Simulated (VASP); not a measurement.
# YIn (P4/mmm) in VASP: further runs

Runs on YIn. Level: PBEsol. Tasks: single point.

All numbers are computed with VASP 6.6.1; they aren't measurements. Logs are shortened: lines on timing, memory, paths and dates and some standing lists are left out, and cuts for length are marked.

**1. The cell of the first run**

Symmetry: P4/mmm, No. 123, tetragonal system. Conventional cell: a = 3.474 Å, b = 3.474 Å, c = 3.993 Å, α = 90.00°, β = 90.00°, γ = 90.00°. Y (site symmetry 4/mmm) has 8 In at 3.17 Å and 6 Y at 3.47 to 3.99 Å within 4.2 Å. Within 4.2 Å of In (site symmetry 4/mmm) lie 8 Y at 3.17 Å and 6 In at 3.47 to 3.99 Å.

**2. Single point, PBEsol (24.10 Å³/atom)**

INCAR

```
  PREC = Accurate
  ENCUT = 520
  EDIFF = 1E-7
  ISMEAR = 0
  SIGMA = 0.15
  LREAL = False
  LASPH = True
  NELM = 60
  ALGO = Fast
  ISIF = 2
  LWAVE = False
  LCHARG = False
  GGA = PS
  NBANDS = 19
```

KPOINTS

```
Automatic mesh
0
Gamma
  14 14 14
```

POSCAR

```
YIn
1.0
    3.4742877522      0.0000000000      0.0000000000
    0.0000000000      3.4742877522      0.0000000000
    0.0000000000      0.0000000000      3.9926514849
Y In
1 1
Direct
    0.5000000000      0.5000000000      0.5000000000
    0.0000000000      0.0000000000      0.0000000000
```

Potentials or basis: VASP PAW PBE potentials, release 64 (Y_sv, In_d).

The run is started by

```
> cat potpaw_PBE.64/Y_sv/POTCAR potpaw_PBE.64/In_d/POTCAR > POTCAR
> mpirun -np 1 vasp_std > vasp.out
```

OUTCAR:

```text
PREC = Accurate
   ENCUT = 520
   EDIFF = 1E-7
   ISMEAR = 0
   LREAL = False
   LASPH = True
   NELM = 60
   ISIF = 2
   GGA = PS

 ion  position               nearest neighbor table
   1  0.500  0.500  0.500-   2 3.17   2 3.17   2 3.17   2 3.17   2 3.17   2 3.17   2 3.17   2 3.17

   2  0.000  0.000  0.000-   1 3.17   1 3.17   1 3.17   1 3.17   1 3.17   1 3.17   1 3.17   1 3.17

  LATTYP: Found a simple tetragonal cell.
 ALAT       =     3.4742877522
 C/A-ratio  =     1.1492000000

  Lattice vectors:

 A1 = (   3.4742877522,   0.0000000000,   0.0000000000)
 A2 = (   0.0000000000,   3.4742877522,   0.0000000000)
 A3 = (   0.0000000000,   0.0000000000,   3.9926514849)

Analysis of symmetry for initial positions (statically):
=====================================================================
 Subroutine PRICEL returns:
 Original cell was already a primitive cell.

 Routine SETGRP: Setting up the symmetry group for a
 simple tetragonal supercell.

 Subroutine GETGRP returns: Found 16 space group operations
 (whereof 16 operations were pure point group operations)
 out of a pool of 16 trial point group operations.

The static configuration has the point symmetry D_4h.

Analysis of symmetry for dynamics (positions and initial velocities):
=====================================================================
 Subroutine PRICEL returns:
 Original cell was already a primitive cell.

 Routine SETGRP: Setting up the symmetry group for a
 simple tetragonal supercell.

 Subroutine GETGRP returns: Found 16 space group operations
 (whereof 16 operations were pure point group operations)
 out of a pool of 16 trial point group operations.

The dynamic configuration has the point symmetry D_4h.

 Subroutine INISYM returns: Found 16 space group operations
 (whereof 16 operations are pure point group operations),
 and found     1 'primitive' translations

----------------------------------------------------------------------------------------

                                     Primitive cell

  volume of cell :      48.1940

[... 80 lines left out ...]
   ISTART =      0    job   : 0-new  1-cont  2-samecut
   ICHARG =      2    charge: 1-file 2-atom 10-const
   ISPIN  =      1    spin polarized calculation?
   LNONCOLLINEAR =      F non collinear calculations
   LSORBIT =      F    spin-orbit coupling
   LASPH  =      T    aspherical Exc in radial PAW
   ENCUT  =  520.0 eV  38.22 Ry    6.18 a.u.   6.46  6.46  7.42*2*pi/ulx,y,z
   NELM   =     60;   NELMIN=  2; NELMDL= -5     # of ELM steps
   EDIFF  = 0.1E-06   stopping-criterion for ELM
   LREAL  =      F    real-space projection
   EDIFFG = 0.1E-05   stopping-criterion for IOM
   NSW    =      0    number of steps for IOM
   IBRION =     -1    ionic relax: 0-MD 1-quasi-New 2-CG
   NFREE  =      0    steps in history (QN), initial steepest desc. (CG)
   ISIF   =      2    stress and relaxation
   ISYM   =      2    0-nonsym 1-usesym 2-fastsym
   POTIM  = 0.5000    time-step for ionic-motion
   TEBEG  =    0.0;   TEEND  =   0.0 temperature during run
   PSTRESS=    0.0 pullay stress
   NELECT =      24.0000    total number of electrons
   NUPDOWN=      -1.0000    fix difference up-down
   EMIN   =  10.00;   EMAX   =-10.00  energy-range for DOS
   EFERMI =   0.00;   METHOD = LEGACY
   ISMEAR =     0;   SIGMA  =   0.15  broadening in eV -4-tet -1-fermi 0-gaus
   EFERMI_NEDOS =   21; number of points for ismear=-14 and -15
   IALGO  =     68    algorithm
   IMIX   =      4    mixing-type and parameters
     AMIX     =   0.40;   BMIX     =  1.00
     AMIX_MAG =   1.60;   BMIX_MAG =  1.00
  volume/ion in A,a.u.               =      24.10       162.61
  Fermi-wavevector in a.u.,A,eV,Ry     =   1.297620  2.452147 22.909736  1.683818
  Thomas-Fermi vector in A             =   2.429001
   LORBIT       =      0    0 simple, 1 ext, 2 COOP (PROOUT), +10 PAW based schemes
   GGA     = PS    functional components
   LHFCALC =     F    Hartree Fock is set to
   AEXX    =    0.0000 exact exchange contribution
   IVDW    =     0    specifies the selected vdW correction
   LEPSILON=     F    determine dielectric tensor
   LRPA    =     F    only Hartree local field effects (RPA)
 non-spin polarized calculation
 RMM-DIIS sequential band-by-band and
 Gauss-broadening in eV      SIGMA  =   0.15
  energy-cutoff  :      520.00
  volume of cell :       48.19
 maximum number of plane-waves:      1318
 NGX is ok and might be reduce to    28
   NGX = 13   NGY = 13   NGZ = 15

 number of electron      24.0000007 magnetization

 Free energy of the ion-electron system (eV)
  ---------------------------------------------------
  ext. energy  EPLUGINS =         0.00000000
  ---------------------------------------------------
  free energy    TOTEN  =       -10.89541212 eV

  energy without entropy =      -10.88571420  energy(sigma->0) =      -10.89056316

 E-fermi :   6.5751     XC(G=0): -10.8282

 val. band max:        6.5749603660   @ k =   0.2857   0.2857   0.2143
 cond. band min:       6.5778405339   @ k =   0.4286   0.0714   0.5000
 fundamental gap:      0.0028801679
 Fermi energy:         6.5751225525

 k-point     1 :       0.0000    0.0000    0.0000
  band No.  band energies     occupation
      1     -35.9350      2.00000
      2     -15.9951      2.00000
      3     -15.7926      2.00000
      4     -15.7926      2.00000
      5      -7.8401      2.00000
      6      -7.7564      2.00000
[... 505 lines left out ...]
      6      -7.7112      2.00000
[... 11 lines left out ...]
     18      13.9387      0.00000
     19      14.5988      0.00000

 [... further k-points ...]

------------------------ aborting loop because EDIFF is reached ----------------------------------------

  FORCE on cell =-STRESS in cart. coord.  units (eV):
  Direction    XX          YY          ZZ          XY          YZ          ZX
  --------------------------------------------------------------------------------------
  -------------------------------------------------------------------------------------
  Total        1.0733371      1.0733371      1.2853898      0.0000000      0.0000000      0.0000000
  in kB       35.6823755     35.6823755     42.7319253      0.0000000      0.0000000      0.0000000
  external PRESSURE =      38.0322254 kB  Pullay stress =       0.0000000 kB

 VOLUME and BASIS-vectors are now :
 -----------------------------------------------------------------------------
  energy-cutoff  :      520.00
  volume of cell :       48.19
      direct lattice vectors                 reciprocal lattice vectors
     3.474287752  0.000000000  0.000000000     0.287828779  0.000000000  0.000000000
     0.000000000  3.474287752  0.000000000     0.000000000  0.287828779  0.000000000
     0.000000000  0.000000000  3.992651485     0.000000000  0.000000000  0.250460128

 POSITION                                       TOTAL-FORCE (eV/Angst)
 -----------------------------------------------------------------------------------
      1.73714      1.73714      1.99633         0.000000      0.000000      0.000000
      0.00000      0.00000      0.00000         0.000000      0.000000      0.000000
 -----------------------------------------------------------------------------------
    total drift:                                0.000000      0.000000      0.000000

  FREE ENERGIE OF THE ION-ELECTRON SYSTEM (eV)
  ---------------------------------------------------
  free  energy   TOTEN  =       -10.8954121221 eV

  energy  without entropy=      -10.8857141985  energy(sigma->0) =      -10.89056316
```

Wall time 4.6 min (1 thread of Intel Xeon 6975P-C (Granite Rapids), shared host); peak memory 0.41 GiB.

What came out:

- Free energy: -10.8954 eV
- Pressure: 3.8 GPa
- Band gap on the k mesh: zero (bands 12 and 13 overlap by 2.38 eV)

Caveat: the cell stands under pressure; the PAW data sets were made with another functional, which shifts forces and pressure a little; spin-orbit coupling is left out, which moves the levels of the heavy elements.

**3. Single point, PBEsol (24.10 Å³/atom)**

INCAR

```
PREC = Accurate
ENCUT = 520
EDIFF = 1E-7
ISMEAR = 0
SIGMA = 0.15
LREAL = False
LASPH = True
NELM = 60
ALGO = Fast
ISIF = 2
LWAVE = False
LCHARG = False
GGA = PS
NBANDS = 19
```

KPOINTS is that of step 2.

POSCAR

```
YIn
1.0
    3.8117519527      0.0000000000      0.0000000000
    0.0000000000      3.8117519527      0.0000000000
    0.0000000000      0.0000000000      3.3169865493
Y In
1 1
Direct
    0.5000000000      0.5000000000      0.5000000000
    0.0000000000      0.0000000000      0.0000000000
```

Potentials or basis: VASP PAW PBE potentials, release 64 (Y_sv, In_d).

The run is started by

```
> cat potpaw_PBE.64/Y_sv/POTCAR potpaw_PBE.64/In_d/POTCAR > POTCAR
> mpirun -np 1 vasp_std > vasp.out
```

Wall time 4.3 min (1 thread of Intel Xeon 6975P-C (Granite Rapids), shared host); peak memory 0.41 GiB.

The run converged. Its results:

* Free energy: -10.8439 eV
* Pressure: 4.0 GPa
* Band gap on the k mesh: zero (bands 12 and 13 overlap by 2.69 eV)

Stress tensor (GPa, compression positive):
```
2.69 0.00 0.00
0.00 2.69 0.00
0.00 0.00 6.70
```

Levels at points of the mesh, in eV from the Fermi level:
| k point | band 9 | band 10 | band 11 | band 12 | band 13 | band 14 | band 15 | band 16 |
| --- | --- | --- | --- | --- | --- | --- | --- | --- |
| (0.00, 0.00, 0.00) | -14.22 | -8.42 | -0.43 | -0.43 | 2.45 | 2.45 | 3.32 | 4.35 |
| (0.50, 0.00, 0.00) | -14.22 | -6.12 | -4.35 | -0.12 | 0.00 | 2.17 | 4.33 | 4.34 |
| (0.50, 0.50, 0.00) | -14.15 | -5.97 | -1.68 | -1.68 | -0.72 | 3.35 | 3.35 | 4.63 |
| (0.00, 0.00, 0.50) | -14.12 | -4.95 | -4.10 | 0.18 | 0.18 | 0.45 | 3.53 | 6.60 |
| (0.50, 0.00, 0.50) | -14.07 | -4.98 | -1.64 | -0.79 | 0.00 | 1.69 | 2.36 | 5.03 |
| (0.50, 0.50, 0.50) | -14.05 | -2.70 | -2.66 | -2.66 | -2.13 | 4.21 | 4.21 | 4.82 |

Caveat: the cell stands under pressure; the PAW data sets were made with another functional, which shifts forces and pressure a little; spin-orbit coupling is left out, which moves the levels of the heavy elements.

**4. Single point, PBEsol (24.10 Å³/atom)**

INCAR

```
PREC = Accurate
ENCUT = 520
EDIFF = 1E-6
ISMEAR = 0
SIGMA = 0.15
LREAL = F
LASPH = T
NELM = 60
ALGO = Fast
ISIF = 2
LWAVE = F
LCHARG = T
GGA = PS
LELF = T
LVHAR = T
NBANDS = 19
```

KPOINTS is that of step 3.

POSCAR

```
YIn
1.0
    3.1666666362      0.0000000000      0.0000000000
    0.0000000000      3.1666666362      0.0000000000
    0.0000000000      0.0000000000      4.8060499538
Y In
1 1
Direct
    0.5000000000      0.5000000000      0.5000000000
    0.0000000000      0.0000000000      0.0000000000
```

Potentials or basis: VASP PAW PBE potentials, release 64 (Y_sv, In_d).

The run is started by

```
> cat potpaw_PBE.64/Y_sv/POTCAR potpaw_PBE.64/In_d/POTCAR > POTCAR
> mpirun -np 1 vasp_std > vasp.out
```

OUTCAR:

```text
PREC = Accurate
   ENCUT = 520
   EDIFF = 1E-6
   ISMEAR = 0
   LREAL = F
   LASPH = T
   NELM = 60
   ISIF = 2
   GGA = PS

 ion  position               nearest neighbor table
   1  0.500  0.500  0.500-   2 3.28   2 3.28   2 3.28   2 3.28   2 3.28   2 3.28   2 3.28   2 3.28

   2  0.000  0.000  0.000-   1 3.28   1 3.28   1 3.28   1 3.28   1 3.28   1 3.28   1 3.28   1 3.28

  LATTYP: Found a simple tetragonal cell.
 ALAT       =     3.1666666362
 C/A-ratio  =     1.5177000000

  Lattice vectors:

 A1 = (   3.1666666362,   0.0000000000,   0.0000000000)
 A2 = (   0.0000000000,   3.1666666362,   0.0000000000)
 A3 = (   0.0000000000,   0.0000000000,   4.8060499538)

Analysis of symmetry for initial positions (statically):
=====================================================================
 Subroutine PRICEL returns:
 Original cell was already a primitive cell.

 Routine SETGRP: Setting up the symmetry group for a
 simple tetragonal supercell.

 Subroutine GETGRP returns: Found 16 space group operations
 (whereof 16 operations were pure point group operations)
[... 162 lines left out ...]
  free energy    TOTEN  =       -10.76390038 eV

  energy without entropy =      -10.74342510  energy(sigma->0) =      -10.75366274

 E-fermi :   6.4604     XC(G=0): -10.8270

 val. band max:        6.4556742475   @ k =   0.2143   0.0000   0.2143
 cond. band min:       6.4604545635   @ k =   0.4286   0.3571   0.0000
 fundamental gap:      0.0047803161
 Fermi energy:         6.4603830784

 k-point     1 :       0.0000    0.0000    0.0000
  band No.  band energies     occupation
      1     -36.0385      2.00000
      2     -16.1273      2.00000
      3     -15.6401      2.00000
      4     -15.6401      2.00000
      5      -8.0238      2.00000
      6      -7.7735      2.00000
[... 505 lines left out ...]
      6      -7.7074      2.00000
[... 11 lines left out ...]
     18      13.3661      0.00000
     19      14.6432      0.00000

 [... further k-points ...]

------------------------ aborting loop because EDIFF is reached ----------------------------------------

  FORCE on cell =-STRESS in cart. coord.  units (eV):
  Direction    XX          YY          ZZ          XY          YZ          ZX
  --------------------------------------------------------------------------------------
  -------------------------------------------------------------------------------------
  Total        1.5671711      1.5671711     -0.9856260      0.0000000      0.0000000      0.0000000
  in kB       52.0995558     52.0995558    -32.7664771      0.0000000      0.0000000      0.0000000
  external PRESSURE =      23.8108782 kB  Pullay stress =       0.0000000 kB

 VOLUME and BASIS-vectors are now :
 -----------------------------------------------------------------------------
  energy-cutoff  :      520.00
  volume of cell :       48.19
      direct lattice vectors                 reciprocal lattice vectors
     3.166666636  0.000000000  0.000000000     0.315789477  0.000000000  0.000000000
     0.000000000  3.166666636  0.000000000     0.000000000  0.315789477  0.000000000
     0.000000000  0.000000000  4.806049954     0.000000000  0.000000000  0.208071079

 POSITION                                       TOTAL-FORCE (eV/Angst)
 -----------------------------------------------------------------------------------
      1.58333      1.58333      2.40302         0.000000      0.000000      0.000000
      0.00000      0.00000      0.00000         0.000000      0.000000      0.000000
 -----------------------------------------------------------------------------------
    total drift:                                0.000000      0.000000     -0.000000

  FREE ENERGIE OF THE ION-ELECTRON SYSTEM (eV)
  ---------------------------------------------------
  free  energy   TOTEN  =       -10.7639003832 eV

  energy  without entropy=      -10.7434251021  energy(sigma->0) =      -10.75366274
```

OSZICAR:

```text
N       E                     dE             d eps       ncg     rms          rms(c)
DAV:   1     0.168871143289E+03    0.16887E+03   -0.11879E+04 11096   0.150E+03
DAV:   2     0.176093704058E+01   -0.16711E+03   -0.16282E+03 11251   0.368E+02
DAV:   3    -0.106391868503E+02   -0.12400E+02   -0.12216E+02 18139   0.901E+01
[... 15 lines left out ...]
RMM:  19    -0.107638982254E+02   -0.18691E-05   -0.33119E-05 12678   0.177E-02    0.428E-02
RMM:  20    -0.107638982703E+02   -0.44929E-07   -0.23515E-05 14045   0.174E-02    0.334E-02
RMM:  21    -0.107638988544E+02   -0.58405E-06   -0.29461E-05 15500   0.254E-02    0.131E-02
RMM:  22    -0.107638996650E+02   -0.81058E-06   -0.10201E-05 11881   0.144E-02    0.869E-03
RMM:  23    -0.107639003832E+02   -0.71819E-06   -0.81059E-06 10811   0.885E-03
   1 F= -.10763900E+02 E0= -.10753663E+02  d E =-.204753E-01
```

stdout:

```text
POSCAR found type information on POSCAR Y In
 POSCAR found :  2 types and       2 ions
 scaLAPACK will be used
 -----------------------------------------------------------------------------
|                                                                             |
|                                                                             |
|     You enforced a specific xc type in the INCAR file but a different       |
|     I HOPE YOU KNOW WHAT YOU ARE DOING!                                     |
|                                                                             |
 -----------------------------------------------------------------------------

 LDA part: xc-table for (Slater+PW92), standard interpolation
 POSCAR, INCAR and KPOINTS ok, starting setup
 FFT: planning ... GRIDC
 FFT: planning ... GRID_SOFT
 FFT: planning ... GRID
 WAVECAR not read
 entering main loop
WARNING in EDDRMM: call to ZHEGV failed, returncode =   6  3     16
WARNING in EDDRMM: call to ZHEGV failed, returncode =   8  4     12
WARNING in EDDRMM: call to ZHEGV failed, returncode =   8  4     15
WARNING in EDDRMM: call to ZHEGV failed, returncode =   6  3     14
WARNING in EDDRMM: call to ZHEGV failed, returncode =   6  3     16
WARNING in EDDRMM: call to ZHEGV failed, returncode =   6  3     15
WARNING in EDDRMM: call to ZHEGV failed, returncode =   6  3     16
WARNING in EDDRMM: call to ZHEGV failed, returncode =   6  3     10
WARNING in EDDRMM: call to ZHEGV failed, returncode =   6  3     14
WARNING in EDDRMM: call to ZHEGV failed, returncode =   6  3     16
```

Wall time 2.4 min (1 thread of Intel Xeon 6975P-C (Granite Rapids), shared host); peak memory 0.42 GiB.

Results:

* Free energy: -10.7639 eV
* Pressure: 2.4 GPa
* Band gap on the k mesh: zero (bands 12 and 13 overlap by 1.59 eV)

Caveat: the stress differs along the axes, from -3 to 5 GPa; the PAW data sets were made with another functional, which shifts forces and pressure a little; spin-orbit coupling is left out, which moves the levels of the heavy elements.

[end of part 1 of 2]

The gap in the log of VASP goes by the Fermi energy; the results here count the filled bands.